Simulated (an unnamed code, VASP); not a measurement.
# Rb3Sn in VASP and in the unnamed code

The input INCAR:

```
SYSTEM = Rb3Sn
PREC = Accurate
ENCUT = 520
EDIFF = 1E-6
ISMEAR = 1
SIGMA = 0.2
LREAL = .FALSE.
LASPH = .TRUE.
NELM = 100
ALGO = Fast
ISIF = 2
LWAVE = .FALSE.
LCHARG = .FALSE.
GGA = PE
NBANDS = 28
```

KPOINTS

```
regular mesh
0
G
  5 5 5
  0 0 0
```

File POSCAR:

```
Rb3Sn
1.0
    0.0000000000      4.6585840000      4.6585840000
    4.6585840000      0.0000000000      4.6585840000
    4.6585840000      4.6585840000      0.0000000000
Sn Rb
1 3
Direct
    0.0000000000      0.0000000000      0.0000000000
    0.5000000000      0.5000000000      0.5000000000
    0.7500000000      0.7500000000      0.7500000000
    0.2489267125      0.2489267125      0.2510732875
```

Input for the unnamed code:

```yaml
crystal:
  lattice:
    - [0.0, 4.658584, 4.658584]
    - [4.658584, 0.0, 4.658584]
    - [4.658584, 4.658584, 0.0]
  atoms:
    - { symbol: Sn, position: [0.0, 0.0, 0.0] }
    - { symbol: Rb, position: [0.5, 0.5, 0.5] }
    - { symbol: Rb, position: [0.75, 0.75, 0.75] }
    - { symbol: Rb, position: [0.2489267125, 0.2489267125, 0.2510732875] }
hamiltonian:
  xc: pbe
kpoints:
  mp_grid: { grid: [5, 5, 5] }
scf:
  occupations: { method: cold, width: 0.2 }
  convergence: { dr2_threshold: 1.0e-11 }
basis:
  ecutwfc: 720
output:
  forces: true
```

The cell comes from a database or a generator and needn't be the stable form of this composition.

Alike in both runs: task single point; functional PBE; k mesh 5 × 5 × 5; no spin polarisation.

|  | VASP | unnamed code |
| --- | --- | --- |
| version | VASP 6.6.1 | unnamed code |
| potentials or method | VASP PAW PBE potentials, release 64 (Sn_d, Rb_sv) | scalar-relativistic, plane waves, PAW |
| plane-wave cutoff (eV) | 520 | 720 |
| occupations | methfessel-paxton of order 1, width 0.2 eV | cold, width 0.2 eV |
| valence electrons in the cell | 41 | 41 |

|  | VASP | unnamed code | unnamed code less VASP |
| --- | --- | --- | --- |
| rms of the force components (eV/Å) | 0.003 | 0.003 | 0.0000 |

Atom by atom the forces differ by 0.000 eV/Å (rms over components).

How long it took:

- unnamed code: 15 s of wall time on 2 threads of an Arm Neoverse V1, started by `dft run input.yaml --threads 2 --pin off --max-ram 6144MiB --backend cpu --events-out ev --progress --plain --runs-dir out`.

Each run was timed once on a shared host, so it is rough. A time includes anything else that the run computed. The unnamed code was a development build. These times show the scale of the cost.
